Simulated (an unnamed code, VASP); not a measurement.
# Cross-check of Al2O3 between VASP and the unnamed code

Aim: how closely do two programs agree when they are given the same cell, functional and k mesh? The two relaxations start from unlike cells of this crystal (the structure described is the unnamed code's start), so only their ends are compared.

Method: plane waves, with VASP 6.6.1 beside it; PBEsol, in the unnamed code.

**1. Starting point**

It takes space group Cmcm (No. 63, orthorhombic). Conventional cell: a = 2.674 Å, b = 8.954 Å, c = 7.045 Å, α = 90.00°, β = 90.00°, γ = 90.00°. Nearest to Al lie 6 O at 1.88 to 2.01 Å. Nearest to Al lie 6 O at 1.87 to 2.06 Å. Nearest to O lie 4 Al at 1.88 to 2.06 Å. Nearest to O lie 4 Al at 1.87 to 2.01 Å. Farther neighbours and most contacts between anions are not listed.

Coordinates:

```
Al O
1.0
     1.33696   -4.47706    0.00000
     1.33696    4.47706    0.00000
     0.00000    0.00000    7.04503
Al O
4 6
Direct
  0.00000 0.00000 0.50000
  0.24602 0.75398 0.75000
  0.75398 0.24602 0.25000
  0.00000 0.00000 0.00000
  0.63320 0.36680 0.91994
  0.89266 0.10734 0.75000
  0.36680 0.63320 0.08006
  0.36680 0.63320 0.41994
  0.10734 0.89266 0.25000
  0.63320 0.36680 0.58006
```

**2. VASP: relaxation of cell and atoms, PBEsol**

The relaxed volume is the usual yardstick between codes: in a stiff, nearly cubic crystal its relative difference is about their pressure difference at one cell divided by the bulk modulus.

Lines of VASP's logs that name or quote its potential files are left out.

INCAR reads:

```
SYSTEM = Al2O3
PREC = Accurate
ENCUT = 600
EDIFF = 1E-07
NELM = 120
ISMEAR = 0
SIGMA = 0.02
LREAL = .FALSE.
ALGO = Normal
GGA = PS
NBANDS = 34
LORBIT = 11
LWAVE = .FALSE.
LCHARG = .FALSE.
ISIF = 3
IBRION = 2
NSW = 80
EDIFFG = -0.005
LASPH = .TRUE.
GGA_COMPAT = .FALSE.
NELMIN = 4
EFERMI = MIDGAP
KPAR = 2
```

POSCAR reads:

```
Al2O3
1.0
    1.3321851236     -4.4354931851      0.0000000000
    1.3321851236      4.4354931851      0.0000000000
    0.0000000000      0.0000000000      6.9146793863
Al O
4 6
Direct
    0.0000000000      0.0000000000      0.5000000000
    0.2476106107      0.7523893893      0.7500000000
    0.7523893893      0.2476106107      0.2500000000
    0.0000000000      0.0000000000      0.0000000000
    0.6360805017      0.3639194983      0.9235654142
    0.8956806175      0.1043193825      0.7500000000
    0.3639194983      0.6360805017      0.0764345858
    0.3639194983      0.6360805017      0.4235654142
    0.1043193825      0.8956806175      0.2500000000
    0.6360805017      0.3639194983      0.5764345858
```

KPOINTS reads:

```
Automatic mesh
0
Gamma
8 8 4
0 0 0
```

The projector-augmented-wave data sets are Al and O (PBE family, release 64).

Started as:

```sh
$ mpirun -np 2 vasp_std
```

Numbers of over 12 decimals in the logs are rounded to 6 here.

Output:

```text
[banner, memory and clock lines left out]
running    2 mpi-ranks, on    1 nodes
 distrk:  each k-point on    1 cores,    2 groups
 distr:  one band on    1 cores,    1 groups

 POSCAR found type information on POSCAR AlO
 POSCAR found :  2 types and      10 ions
|                                                                             |
|               ----> ADVICE to this user running VASP <----                  |
|                                                                             |
|     You enforced a specific xc type in the INCAR file but a different       |
|     [... a line on the potential file left out ...]
|     I HOPE YOU KNOW WHAT YOU ARE DOING!                                     |
|                                                                             |

 LDA part: xc-table for (Slater+PW92), standard interpolation
 POSCAR, INCAR and KPOINTS ok, starting setup
 FFT: planning ... GRIDC
 FFT: planning ... GRID_SOFT
 FFT: planning ... GRID
 WAVECAR not read
 entering main loop
       N       E                     dE             d eps       ncg     rms          rms(c)
DAV:   1     0.244699305266E+03    0.24470E+03   -0.27288E+04  4324   0.150E+03
DAV:   2    -0.692876927644E+02   -0.31399E+03   -0.29924E+03  5524   0.305E+02
DAV:   3    -0.831988623172E+02   -0.13911E+02   -0.13849E+02  5472   0.647E+01
DAV:   4    -0.833103803632E+02   -0.11152E+00   -0.11145E+00  5232   0.666E+00
DAV:   5    -0.833116830819E+02   -0.13027E-02   -0.13025E-02  5392   0.713E-01    0.162E+01
DAV:   6    -0.761688534485E+02    0.71428E+01   -0.24905E+01  5148   0.267E+01    0.579E+00
DAV:   7    -0.760870816893E+02    0.81772E-01   -0.67567E-01  5174   0.425E+00    0.320E+00
DAV:   8    -0.760330369018E+02    0.54045E-01   -0.76389E-02  5230   0.210E+00    0.705E-01
DAV:   9    -0.760300319811E+02    0.30049E-02   -0.13621E-02  5350   0.652E-01    0.293E-01
DAV:  10    -0.760301920557E+02   -0.16007E-03   -0.66736E-04  5118   0.163E-01    0.759E-02
DAV:  11    -0.760301495367E+02    0.42519E-04   -0.24779E-04  5142   0.943E-02    0.360E-02
DAV:  12    -0.760301507264E+02   -0.11896E-05   -0.72561E-06  5228   0.175E-02    0.149E-02
DAV:  13    -0.760301503707E+02    0.35568E-06   -0.18144E-06  5256   0.977E-03    0.227E-03
DAV:  14    -0.760301502704E+02    0.10031E-06   -0.29515E-07  4232   0.431E-03    0.167E-03
DAV:  15    -0.760301501866E+02    0.83774E-07   -0.14855E-07  2860   0.244E-03
   1 F= -.76030150E+02 E0= -.76030150E+02  d E =-.760302E+02
 curvature:   0.00 expect dE= 0.000E+00 dE for cont linesearch  0.000E+00
 trial: gam= 0.00000 g(F)=  0.154E-05 g(S)=  0.233E-04 ort = 0.000E+00 (trialstep = 0.100E+01)
 search vector abs. value=  0.248E-04
 bond charge predicted
       N       E                     dE             d eps       ncg     rms          rms(c)
DAV:   1    -0.760302314524E+02   -0.81182E-04   -0.22081E-03  4780   0.307E-01    0.637E-02
DAV:   2    -0.760301601651E+02    0.71287E-04   -0.23818E-04  4952   0.895E-02    0.134E-02
DAV:   3    -0.760301581463E+02    0.20187E-05   -0.95127E-06  4978   0.173E-02    0.528E-03
DAV:   4    -0.760301572169E+02    0.92948E-06   -0.13679E-06  5268   0.744E-03    0.178E-03
DAV:   5    -0.760301570764E+02    0.14043E-06   -0.20742E-07  2820   0.280E-03    0.353E-04
DAV:   6    -0.760301570204E+02    0.56022E-07   -0.28730E-08  2432   0.107E-03
   2 F= -.76030157E+02 E0= -.76030157E+02  d E =-.683382E-05
 trial-energy change:   -0.000007  1 .order   -0.000007   -0.000025    0.000011
 step:   0.6926(harm=  0.6926)  dis= 0.00012  next Energy=   -76.030159 (dE=-0.860E-05)
 reached required accuracy - stopping structural energy minimisation
```

OUTCAR, selected parts (step 2):

```text
ion  position               nearest neighbor table
   1  0.000  0.000  0.500-  10 1.87   8 1.87  10 1.87   8 1.87   6 1.96   9 1.96   2 2.80   3 2.80
                             3 3.13   2 3.13   2 3.13   3 3.13
   2  0.248  0.752  0.750-   6 1.87   6 1.87  10 2.05   5 2.05   5 2.05  10 2.05   8 2.48   7 2.48
                             4 2.80   1 2.80   4 3.13   4 3.13   1 3.13   1 3.13
   3  0.752  0.248  0.250-   9 1.87   9 1.87   7 2.05   7 2.05   8 2.05   8 2.05  10 2.48   5 2.48
                             4 2.80   1 2.80   1 3.13   1 3.13   4 3.13   4 3.13
   4  0.000  0.000  0.000-   5 1.87   7 1.87   5 1.87   7 1.87   6 1.96   9 1.96   2 2.80   3 2.80
                             3 3.13   2 3.13   2 3.13   3 3.13
   5  0.636  0.364  0.924-   4 1.87   4 1.87   2 2.05   2 2.05   3 2.48
   6  0.896  0.104  0.750-   2 1.87   2 1.87   4 1.96   1 1.96
   7  0.364  0.636  0.076-   4 1.87   4 1.87   3 2.05   3 2.05   2 2.48
   8  0.364  0.636  0.424-   1 1.87   1 1.87   3 2.05   3 2.05   2 2.48
   9  0.104  0.896  0.250-   3 1.87   3 1.87   4 1.96   1 1.96
  10  0.636  0.364  0.576-   1 1.87   1 1.87   2 2.05   2 2.05   3 2.48

  LATTYP: Found a base centered orthorhombic cell.
 ALAT       =     2.6643702472
 B/A-ratio  =     3.3294871009
 C/A-ratio  =     2.5952396795

 Subroutine GETGRP returns: Found  8 space group operations
 (whereof  4 operations were pure point group operations)

The static configuration has the point symmetry C_2h.
 The point group associated with its full space group is D_2h.

 Found     63 irreducible k-points:

   k-points           NKPTS =     63   k-points in BZ     NKDIM =     63   number of bands    NBANDS=     34

   dimension x,y,z NGX =    40 NGY =   40 NGZ =   56
   dimension x,y,z NGXF=    80 NGYF=   80 NGZF=  112

   ENCUT  =  600.0 eV  44.10 Ry    6.64 a.u.   9.25  9.25 13.81*2*pi/ulx,y,z

   NELECT =      48.0000    total number of electrons

 k-points in reciprocal lattice and weights: Automatic mesh
   0.00000000  0.00000000  0.00000000       0.004
   0.12500000 -0.00000000  0.00000000       0.016
   0.25000000 -0.00000000  0.00000000       0.016
   0.37500000  0.00000000  0.00000000       0.016
   0.50000000 -0.00000000  0.00000000       0.008
   0.12500000  0.12500000  0.00000000       0.008
   0.25000000  0.12500000  0.00000000       0.016
   0.37500000  0.12500000  0.00000000       0.016
   0.50000000  0.12500000  0.00000000       0.016
[...]
-0.37500000  0.37500000  0.50000000       0.008
   0.50000000  0.50000000  0.50000000       0.004

 average (electrostatic) potential at core
       1 -70.4711       2 -71.3083       3 -71.3083       4 -70.4711       5 -66.2906
       6 -66.3679       7 -66.2906       8 -66.2906       9 -66.3679      10 -66.2906

 E-fermi :   9.9499

 k-point     1 :       0.0000    0.0000    0.0000
  band No.  band energies     occupation
    ...
     20       6.1346      2.00000
     21       6.3108      2.00000
     22       6.6507      2.00000
     23       6.8877      2.00000
     24       7.7098      2.00000
     25      12.1900      0.00000
     26      14.2464      0.00000
     27      16.4032      0.00000
     28      16.4781      0.00000
     29      17.5474      0.00000
    ...

 k-point     2 :       0.1250   -0.0000    0.0000
  band No.  band energies     occupation
    ...
     20       5.7150      2.00000
     21       5.8110      2.00000
     22       6.6733      2.00000
     23       6.8880      2.00000
     24       7.6621      2.00000
     25      13.1031      0.00000
     26      14.8572      0.00000
     27      16.8910      0.00000
     28      16.9057      0.00000
     29      17.8415      0.00000
    ...

 k-point     3 :       0.2500   -0.0000    0.0000
  band No.  band energies     occupation
    ...
     20       5.7929      2.00000
     21       5.8733      2.00000
     22       6.5980      2.00000
     23       6.6842      2.00000
     24       7.3508      2.00000
     25      14.6278      0.00000
     26      15.3783      0.00000
     27      16.4231      0.00000
     28      17.3063      0.00000
     29      17.7498      0.00000
    ...

  Total       -0.0262662     -0.0320823     -0.0156015      0.0000000     -0.0000000      0.0000000
  in kB       -0.5147279     -0.6287022     -0.3057366      0.0000000     -0.0000000      0.0000000
  external PRESSURE =      -0.4830556 kB  Pullay stress =       0.0000000 kB

  energy-cutoff  :      600.00
  volume of cell :       81.76
      direct lattice vectors                 reciprocal lattice vectors
     1.332241699 -4.436604803 -0.000000000     0.375307274 -0.112698792 -0.000000000
     1.332241699  4.436604803  0.000000000     0.375307274  0.112698792  0.000000000
     0.000000000 -0.000000000  6.916190902     0.000000000 -0.000000000  0.144588259

 POSITION                                       TOTAL-FORCE (eV/Angst)
 -----------------------------------------------------------------------------------
      1.33224      4.43660      3.45810        -0.000000      0.000000      0.000000
      1.33224      2.23950      5.18714         0.000000      0.000895      0.000000
      1.33224     -2.23950      1.72905         0.000000     -0.000895     -0.000000
      1.33224      4.43660      0.00000         0.000000      0.000000      0.000000
      1.33224     -1.20749      6.38751         0.000000      0.003625     -0.000791
      1.33224     -3.51078      5.18714         0.000000      0.004538      0.000000
      1.33224      1.20749      0.52868         0.000000     -0.003625      0.000791
      1.33224      1.20749      2.92941         0.000000     -0.003625     -0.000791
      1.33224      3.51078      1.72905         0.000000     -0.004538     -0.000000
      1.33224     -1.20749      3.98678         0.000000      0.003625      0.000791
 -----------------------------------------------------------------------------------
    total drift:                                0.000000     -0.000000      0.000000

  FREE ENERGIE OF THE ION-ELECTRON SYSTEM (eV)
  ---------------------------------------------------
  free  energy   TOTEN  =       -76.0301570204 eV

  energy  without entropy=      -76.0301570204  energy(sigma->0) =      -76.03015702

 reached required accuracy - stopping structural energy minimisation

 total charge
# of ion       s       p       d       tot
------------------------------------------
    1        0.312   0.414   0.000   0.726
    2        0.292   0.349   0.000   0.640
    3        0.292   0.349   0.000   0.640
    4        0.312   0.414   0.000   0.726
    5        1.543   3.599   0.000   5.142
    6        1.542   3.620   0.000   5.163
    7        1.543   3.599   0.000   5.142
    8        1.543   3.599   0.000   5.142
    9        1.542   3.620   0.000   5.163
   10        1.543   3.599   0.000   5.142
--------------------------------------------------
tot         10.467  23.161   0.000  33.627

[... 3 further parts left out ...]
```

CONTCAR:

```
Al2O3
   1.00000000000000
     1.3322416992432575   -4.4366048032470928   -0.0000000000000000
     1.3322416992432575    4.4366048032470928    0.0000000000000000
     0.0000000000000000   -0.0000000000000000    6.9161909021509755
  Al              O
     4     6
Direct
     0.0000000000000000    1.0000000000000000    0.5000000000000000
     0.2476112382421555    0.7523887617578445    0.7500000000000000
     0.7523887617578445    0.2476112382421555    0.2500000000000000
     0.0000000000000000    1.0000000000000000    0.0000000000000000
     0.6360822301397342    0.3639177698602658    0.9235584251757566
     0.8956604662867416    0.1043395337132584    0.7500000000000000
     0.3639177698602658    0.6360822301397342    0.0764415748242434
     0.3639177698602658    0.6360822301397342    0.4235584251757565
     0.1043395337132584    0.8956604662867416    0.2500000000000000
     0.6360822301397342    0.3639177698602658    0.5764415748242434
```

(Continued in part 2 of 2.)

[Lines on the potential files, build, host, timing and source positions are cut from VASP's logs without a mark.]

[Logs are printed without paths, hosts, clocks, repeated set-up lines and the standing remarks that a program may print on its own settings, such as how far it seeks lower states.]

[Hosts, paths, dates, database ids (printed as entryN), source tags and the programs' standing remarks are cut or masked in the printed files.]

[VASP runs that did not converge can be left out without a line of their own.]
